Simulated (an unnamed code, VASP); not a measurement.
# SiC (Moissanite) in two plane-wave programs, part 2 of 2

Aim: how closely do two programs agree when they are given the same cell, functional and k mesh?

VASP 6.6.1 and the unnamed code.

So far: The structure; the unnamed code: zone-centre phonons, r2SCAN.

**3. VASP: zone-centre phonons, r2SCAN**

Level of this step: r2SCAN; plane waves and PAW (Si, C) (VASP).

The same cell, functional, mesh and smearing now go to VASP, with its own data sets and cutoff.

Lines of VASP's logs that name or quote its potential files are left out.

INCAR reads:

```
SYSTEM = SiC
PREC = Accurate
ENCUT = 520
EDIFF = 1E-08
NELM = 100
ISMEAR = 0
SIGMA = 0.03
LREAL = .FALSE.
ALGO = Normal
METAGGA = R2SCAN
LASPH = .TRUE.
NBANDS = 14
LORBIT = 11
LWAVE = .FALSE.
LCHARG = .FALSE.
KPAR = 8
IBRION = 6
NFREE = 2
POTIM = 0.015
NSW = 1
ISIF = 2
```

POSCAR reads:

```
SiC
1.0
    3.0744448266      0.0000000000      0.0000000000
   -1.5372224133      2.6625473223      0.0000000000
    0.0000000000      0.0000000000      5.0469696062
Si C
2 2
Direct
    0.6666666667      0.3333333333      0.5045987408
    0.3333333333      0.6666666667      0.0045987408
    0.6666666667      0.3333333333      0.8804012592
    0.3333333333      0.6666666667      0.3804012592
```

KPOINTS reads:

```
Automatic mesh
0
Gamma
12 12 6
0 0 0
```

Potentials, in the order of the species: Si and C (PBE family, release 64).

The run is started by

```console
> mpirun -np 8 vasp_std
```

Numbers of over 12 decimals in the logs are rounded to 6 here.

The program printed:

```text
[banner, memory and clock lines left out]
running    8 mpi-ranks, on    1 nodes
 distrk:  each k-point on    1 cores,    8 groups
 distr:  one band on    1 cores,    1 groups

 POSCAR found type information on POSCAR SiC
 POSCAR found :  2 types and       4 ions
|                                                                             |
|           W    W    AA    RRRRR   N    N  II  N    N   GGGG   !!!           |
|           W    W   A  A   R    R  NN   N  II  NN   N  G    G  !!!           |
|           W    W  A    A  R    R  N N  N  II  N N  N  G       !!!           |
|           W WW W  AAAAAA  RRRRR   N  N N  II  N  N N  G  GGG   !            |
|           WW  WW  A    A  R   R   N   NN  II  N   NN  G    G                |
|           W    W  A    A  R    R  N    N  II  N    N   GGGG   !!!           |
|                                                                             |
|     For optimal performance we recommend to set                             |
|       NCORE = 2 up to number-of-cores-per-socket                            |
|     NCORE specifies how many cores store one orbital (NPAR=cpu/NCORE).      |
|     This setting can greatly improve the performance of VASP for DFT.       |
|     The default, NCORE=1 might be grossly inefficient on modern             |
|     multi-core architectures or massively parallel machines. Do your        |
|     Unfortunately you need to use the default for GW and RPA                |
|     calculations (for HF NCORE is supported but not extensively tested      |
|     yet).                                                                   |
|                                                                             |

|                                                                             |
|               ----> ADVICE to this user running VASP <----                  |
|                                                                             |
|     You enforced a specific xc type in the INCAR file but a different       |
|     [... a line on the potential file left out ...]
|     I HOPE YOU KNOW WHAT YOU ARE DOING!                                     |
|                                                                             |

 LDA part: xc-table for (None), standard interpolation
 POSCAR, INCAR and KPOINTS ok, starting setup
 FFT: planning ... GRIDC
 FFT: planning ... GRID_SOFT
 FFT: planning ... GRID
 WAVECAR not read
 entering main loop
       N       E                     dE             d eps       ncg     rms          rms(c)
DAV:   1     0.203514886668E+02    0.20351E+02   -0.74914E+03  2128   0.106E+03
DAV:   2    -0.418366799041E+02   -0.62188E+02   -0.57026E+02  3032   0.178E+02
DAV:   3    -0.446266391268E+02   -0.27900E+01   -0.27758E+01  2920   0.355E+01
DAV:   4    -0.446516512070E+02   -0.25012E-01   -0.25007E-01  2452   0.407E+00
DAV:   5    -0.446519602305E+02   -0.30902E-03   -0.30899E-03  2896   0.424E-01    0.130E+01
DAV:   6    -0.385470851567E+02    0.61049E+01   -0.70527E+00  2746   0.166E+01    0.742E+00
DAV:   7    -0.386167940757E+02   -0.69709E-01   -0.11913E+00  2976   0.685E+00    0.329E+00
DAV:   8    -0.386364038684E+02   -0.19610E-01   -0.27889E-02  2440   0.146E+00    0.543E-01
DAV:   9    -0.386378008820E+02   -0.13970E-02   -0.42101E-03  2782   0.527E-01    0.190E-01
DAV:  10    -0.386379210533E+02   -0.12017E-03   -0.23441E-04  2638   0.111E-01    0.379E-02
DAV:  11    -0.386379187879E+02    0.22654E-05   -0.46128E-05  2734   0.531E-02    0.828E-03
DAV:  12    -0.386379197418E+02   -0.95395E-06   -0.23840E-06  2698   0.126E-02    0.387E-03
DAV:  13    -0.386379196107E+02    0.13115E-06   -0.23073E-07  2818   0.308E-03    0.749E-04
DAV:  14    -0.386379196096E+02    0.11350E-08   -0.18300E-08  2156   0.986E-04
   1 F= -.38637920E+02 E0= -.38637920E+02  d E =-.208499E-22
[... from here on, the cycles between the ionic steps are left out ...]
   2 F= -.38635607E+02 E0= -.38635607E+02  d E =-.301345E-18
   3 F= -.38635607E+02 E0= -.38635607E+02  d E =-.301142E-18
   4 F= -.38634712E+02 E0= -.38634712E+02  d E =-.482336E-17
   5 F= -.38634796E+02 E0= -.38634796E+02  d E =-.370650E-11
   6 F= -.38635675E+02 E0= -.38635675E+02  d E =-.453954E-20
   7 F= -.38635675E+02 E0= -.38635675E+02  d E =-.454940E-20
   8 F= -.38635134E+02 E0= -.38635134E+02  d E =-.152395E-11
 Finite differences progress:
  Degree of freedom:   4/  4
  Displacement:        1/  2
  Total:               7/  8
 bond charge predicted
       N       E                     dE             d eps       ncg     rms          rms(c)
DAV:   1    -0.386364229031E+02   -0.12887E-02   -0.17590E+00  2824   0.103E+01    0.404E-01
DAV:   2    -0.386355945154E+02    0.82839E-03   -0.17431E-02  3832   0.113E+00    0.153E-01
DAV:   3    -0.386350467721E+02    0.54774E-03   -0.15764E-03  3630   0.359E-01    0.550E-02
DAV:   4    -0.386350537351E+02   -0.69630E-05   -0.43363E-04  3670   0.145E-01    0.321E-02
DAV:   5    -0.386350608934E+02   -0.71584E-05   -0.18916E-05  3646   0.358E-02    0.809E-03
DAV:   6    -0.386350610646E+02   -0.17117E-06   -0.29529E-06  3688   0.144E-02    0.228E-03
DAV:   7    -0.386350611346E+02   -0.69955E-07   -0.21441E-07  3384   0.388E-03    0.158E-03
DAV:   8    -0.386350611231E+02    0.11446E-07   -0.49446E-08  3798   0.214E-03    0.528E-04
DAV:   9    -0.386350611222E+02    0.91086E-09   -0.14293E-08  2132   0.117E-03
   9 F= -.38635061E+02 E0= -.38635061E+02  d E =-.177588E-17
 Finite differences progress:
  Degree of freedom:   4/  4
  Displacement:        2/  2
  Total:               8/  8
```

OUTCAR, selected parts (step 3):

```text
ion  position               nearest neighbor table
   1  0.667  0.333  0.505-   4 1.88   4 1.88   4 1.88   3 1.90   2 3.09   2 3.09   2 3.09   2 3.09
                             2 3.09   2 3.09
   2  0.333  0.667  0.005-   3 1.88   3 1.88   3 1.88   4 1.90   1 3.09   1 3.09   1 3.09   1 3.09
                             1 3.09   1 3.09
   3  0.667  0.333  0.880-   2 1.88   2 1.88   2 1.88   1 1.90
   4  0.333  0.667  0.380-   1 1.88   1 1.88   1 1.88   2 1.90

  LATTYP: Found a hexagonal cell.
 ALAT       =     3.0744448266
 C/A-ratio  =     1.6415873079

 Subroutine GETGRP returns: Found 12 space group operations
 (whereof  6 operations were pure point group operations)

The static configuration has the point symmetry C_3v.
 The point group associated with its full space group is C_6v.

 Found     76 irreducible k-points:

   k-points           NKPTS =     76   k-points in BZ     NKDIM =     76   number of bands    NBANDS=     14

   dimension x,y,z NGX =    24 NGY =   24 NGZ =   40
   dimension x,y,z NGXF=    48 NGYF=   48 NGZF=   80

   ENCUT  =  520.0 eV  38.22 Ry    6.18 a.u.   5.72  5.72  9.38*2*pi/ulx,y,z

   NELECT =      16.0000    total number of electrons

 k-points in reciprocal lattice and weights: Automatic mesh
   0.00000000  0.00000000  0.00000000       0.001
   0.08333333  0.00000000  0.00000000       0.007
   0.16666667  0.00000000  0.00000000       0.007
   0.25000000  0.00000000  0.00000000       0.007
   0.33333333  0.00000000  0.00000000       0.007
   0.41666667 -0.00000000  0.00000000       0.007
   0.50000000  0.00000000  0.00000000       0.003
   0.08333333  0.08333333  0.00000000       0.007
   0.16666667  0.08333333  0.00000000       0.014
[...]
13      16.7120      0.00000
    ...

 k-point     3 :       0.1667    0.0000    0.0000
  band No.  band energies     occupation
    ...
      4       4.5494      2.00000
      5       6.0664      2.00000
      6       6.5224      2.00000
      7       7.6235      2.00000
      8       7.8761      2.00000
      9      13.5583      0.00000
     10      15.5183      0.00000
     11      15.8670      0.00000
     12      16.1258      0.00000
     13      16.1611      0.00000
    ...

 k-point     4 :       0.2500    0.0000    0.0000
  band No.  band energies     occupation
    ...
      4       2.8749      2.00000
      5       5.0702      2.00000
      6       5.5246      2.00000
      7       7.0650      2.00000
      8       7.5425      2.00000
      9      12.7039      0.00000
     10      14.5210      0.00000
     11      16.0368      0.00000
     12      16.3408      0.00000
     13      16.8950      0.00000
    ...

 k-point     5 :       0.3333    0.0000    0.0000
  band No.  band energies     occupation
    ...
      4       1.7264      2.00000
      5       3.5995      2.00000
      6       5.0758      2.00000
      7       6.2314      2.00000
      8       7.2220      2.00000
      9      12.0009      0.00000
     10      13.5242      0.00000
     11      15.9674      0.00000
     12      16.1049      0.00000
     13      17.3384      0.00000
    ...

  Total       -0.0663166     -0.0663166      0.1409443      0.0000000      0.0000000      0.0000000
  in kB       -2.5718055     -2.5718055      5.4659199      0.0000000      0.0000000      0.0000000
  external PRESSURE =       0.1074363 kB  Pullay stress =       0.0000000 kB

  energy-cutoff  :      520.00
  volume of cell :       41.31
      direct lattice vectors                 reciprocal lattice vectors
     3.074444827  0.000000000  0.000000000     0.325261976  0.187790090  0.000000000
    -1.537222413  2.662547322  0.000000000     0.000000000  0.375580179  0.000000000
     0.000000000  0.000000000  5.046969606     0.000000000  0.000000000  0.198138701

 POSITION                                       TOTAL-FORCE (eV/Angst)
 -----------------------------------------------------------------------------------
      1.53722      0.88752      2.54669        -0.000000      0.000000     -0.136873
     -0.00000      1.77503      0.02321        -0.000000      0.000000     -0.148356
      1.53722      0.88752      4.42836         0.000000      0.000000      0.384504
     -0.00000      1.77503      1.91987         0.000000      0.000000     -0.099275
 -----------------------------------------------------------------------------------
    total drift:                                0.000000     -0.000000      0.000349

  FREE ENERGIE OF THE ION-ELECTRON SYSTEM (eV)
  ---------------------------------------------------
  free  energy   TOTEN  =       -38.6350611222 eV

  energy  without entropy=      -38.6350611222  energy(sigma->0) =      -38.63506112

 Eigenvectors and eigenvalues of the dynamical matrix
 ----------------------------------------------------

   1 f  =   25.408022 THz   159.643308 2PiTHz  847.520371 cm-1   105.079086 meV
             X         Y         Z           dx          dy          dz
      1.537222  0.887516  2.546695     0.000000    0.000000   -0.034862
     -0.000000  1.775032  0.023210     0.000000    0.000000    0.034862
      1.537222  0.887516  4.443358    -0.000000   -0.000000   -0.706247
     -0.000000  1.775032  1.919874    -0.000000   -0.000000    0.706247

   2 f  =   24.052282 THz   151.124942 2PiTHz  802.297755 cm-1    99.472199 meV
             X         Y         Z           dx          dy          dz
      1.537222  0.887516  2.546695     0.386996   -0.000002   -0.000000
     -0.000000  1.775032  0.023210     0.386996   -0.000002   -0.000000
      1.537222  0.887516  4.443358    -0.591806    0.000003   -0.000000
     -0.000000  1.775032  1.919874    -0.591806    0.000003   -0.000000

   3 f  =   24.052282 THz   151.124942 2PiTHz  802.297755 cm-1    99.472199 meV
             X         Y         Z           dx          dy          dz
      1.537222  0.887516  2.546695    -0.000002   -0.386996   -0.000000
     -0.000000  1.775032  0.023210    -0.000002   -0.386996   -0.000000
      1.537222  0.887516  4.443358     0.000003    0.591806    0.000000
     -0.000000  1.775032  1.919874     0.000003    0.591806    0.000000

   4 f  =   23.177136 THz   145.626242 2PiTHz  773.106049 cm-1    95.852891 meV
             X         Y         Z           dx          dy          dz
      1.537222  0.887516  2.546695    -0.000000   -0.000000   -0.387005
     -0.000000  1.775032  0.023210     0.000000    0.000000   -0.387005
      1.537222  0.887516  4.443358    -0.000000   -0.000000    0.591800
     -0.000000  1.775032  1.919874     0.000000    0.000000    0.591800

   5 f  =   22.927434 THz   144.057316 2PiTHz  764.776877 cm-1    94.820205 meV
             X         Y         Z           dx          dy          dz
      1.537222  0.887516  2.546695     0.359026    0.000001    0.000000
     -0.000000  1.775032  0.023210    -0.359026   -0.000001   -0.000000
      1.537222  0.887516  4.443358     0.609180    0.000002    0.000000
     -0.000000  1.775032  1.919874    -0.609180   -0.000002    0.000000

   6 f  =   22.927434 THz   144.057316 2PiTHz  764.776877 cm-1    94.820205 meV
             X         Y         Z           dx          dy          dz
      1.537222  0.887516  2.546695     0.000001   -0.359026    0.000000
     -0.000000  1.775032  0.023210    -0.000001    0.359026    0.000000
      1.537222  0.887516  4.443358     0.000002   -0.609180   -0.000000
     -0.000000  1.775032  1.919874    -0.000002    0.609180   -0.000000

   7 f  =   18.112694 THz   113.805410 2PiTHz  604.174424 cm-1    74.908048 meV
             X         Y         Z           dx          dy          dz
      1.537222  0.887516  2.546695     0.000000   -0.000000    0.706247
     -0.000000  1.775032  0.023210    -0.000000    0.000000   -0.706247
      1.537222  0.887516  4.443358     0.000000   -0.000000   -0.034862
     -0.000000  1.775032  1.919874     0.000000    0.000000    0.034862

   8 f  =    8.136185 THz    51.121159 2PiTHz  271.393925 cm-1    33.648543 meV
             X         Y         Z           dx          dy          dz
      1.537222  0.887516  2.546695    -0.609180   -0.000001    0.000000
     -0.000000  1.775032  0.023210     0.609180    0.000001    0.000000
      1.537222  0.887516  4.443358     0.359026    0.000000   -0.000000
     -0.000000  1.775032  1.919874    -0.359026   -0.000000    0.000000

   9 f  =    8.136185 THz    51.121159 2PiTHz  271.393925 cm-1    33.648543 meV
             X         Y         Z           dx          dy          dz
      1.537222  0.887516  2.546695    -0.000001    0.609180   -0.000000
     -0.000000  1.775032  0.023210     0.000001   -0.609180   -0.000000
      1.537222  0.887516  4.443358     0.000000   -0.359026   -0.000000
     -0.000000  1.775032  1.919874    -0.000000    0.359026   -0.000000

  10 f/i=    0.000243 THz     0.001526 2PiTHz    0.008103 cm-1     0.001005 meV
             X         Y         Z           dx          dy          dz
      1.537222  0.887516  2.546695    -0.000000   -0.000000    0.591800
     -0.000000  1.775032  0.023210    -0.000000   -0.000000    0.591800
      1.537222  0.887516  4.443358    -0.000000   -0.000000    0.387005
     -0.000000  1.775032  1.919874    -0.000000   -0.000000    0.387005

  11 f/i=    0.000656 THz     0.004124 2PiTHz    0.021893 cm-1     0.002714 meV
             X         Y         Z           dx          dy          dz
      1.537222  0.887516  2.546695     0.281046   -0.520814   -0.000000
     -0.000000  1.775032  0.023210     0.281046   -0.520814   -0.000000
      1.537222  0.887516  4.443358     0.183782   -0.340572   -0.000000
     -0.000000  1.775032  1.919874     0.183782   -0.340572   -0.000000

  12 f/i=    0.000656 THz     0.004124 2PiTHz    0.021893 cm-1     0.002714 meV
             X         Y         Z           dx          dy          dz
      1.537222  0.887516  2.546695    -0.520814   -0.281046   -0.000000
     -0.000000  1.775032  0.023210    -0.520814   -0.281046   -0.000000
      1.537222  0.887516  4.443358    -0.340572   -0.183782   -0.000000
     -0.000000  1.775032  1.919874    -0.340572   -0.183782   -0.000000

 ELASTIC MODULI CONTR FROM IONIC RELAXATION (kBar)
 Direction    XX          YY          ZZ          XY          YZ          ZX
 --------------------------------------------------------------------------------
 XX        -420.6084    240.6001    170.3912     -0.0000     -0.0000     -0.0000
 YY         240.6001   -420.6084    170.3912      0.0000      0.0000      0.0000
 ZZ         170.3912    170.3912   -322.5757     -0.0000      0.0000      0.0000
 XY          -0.0000      0.0000     -0.0000   -330.6042      0.0000     -0.0000
 YZ           0.0000      0.0000      0.0000      0.0000   -116.6881      0.0000
 ZX          -0.0000      0.0000      0.0000      0.0000      0.0000   -116.6880
 --------------------------------------------------------------------------------

 total charge
# of ion       s       p       d       tot
------------------------------------------
    1        0.703   0.977   0.000   1.680
    2        0.703   0.977   0.000   1.680
    3        0.851   1.718   0.000   2.568
    4        0.851   1.718   0.000   2.568
--------------------------------------------------
tot          3.107   5.389   0.000   8.496

[... 1 further part left out ...]
```

CONTCAR:

```
SiC
   1.00000000000000
     3.0744448266000002    0.0000000000000000    0.0000000000000000
    -1.5372224133000001    2.6625473223000000    0.0000000000000000
     0.0000000000000000    0.0000000000000000    5.0469696062000002
  Si              C
     2     2
Direct
     0.6666666667000030    0.3333333332999970    0.5045987407999988
     0.3333333332999970    0.6666666667000030    0.0045987407999988
     0.6666666667000030    0.3333333332999970    0.8774291786902271
     0.3333333332999970    0.6666666667000030    0.3804012591999992
```

The last energy, forces, stress and levels in OUTCAR belong to the last displaced cell, not to the cell of POSCAR.

**4. Side by side**

Known differences besides the PAW data sets themselves: VASP keeps PBE cores, the unnamed code makes them for the functional; the cutoff is 500 eV in the unnamed code and 520 eV in VASP; VASP uses finite displacements, the unnamed code perturbation theory. Total energies have different zeros and are not compared.

The two programs side by side:

| quantity | unnamed code | VASP | difference |
| --- | --- | --- | --- |
| mode 4 to 5 (cm⁻¹) | 270.7 | 271.4 | -0.27 % |
| mode 6 (cm⁻¹) | 605.2 | 604.2 | +0.16 % |
| mode 7 to 8 (cm⁻¹) | 765.4 | 764.8 | +0.08 % |
| mode 9 (cm⁻¹) | 773.7 | 773.1 | +0.08 % |
| mode 10 to 11 (cm⁻¹) | 803.2 | 802.3 | +0.11 % |
| mode 12 (cm⁻¹) | 847.1 | 847.5 | -0.05 % |

**5. Outcome**

| Item | Value |
| --- | --- |
| difference in mode 4 to 5 (zone-centre phonons, r2SCAN) | -0.27 % |

The difference in mode 4 to 5 is -0.27 % (zone-centre phonons, r2SCAN), within the 3 % picked in this series as the mark of a large difference. 1 further run on this material is not shown. Differences of this kind measure data sets and numerical settings, not the functional's error against experiment.

[Lines on the potential files, build, host, timing and source positions are cut from VASP's logs without a mark.]

[Logs are printed without paths, hosts, clocks, repeated set-up lines and the standing remarks that a program may print on its own settings, such as how far it seeks lower states.]

[Hosts, paths, dates, database ids (printed as entryN), source tags and the programs' standing remarks are cut or masked in the printed files.]
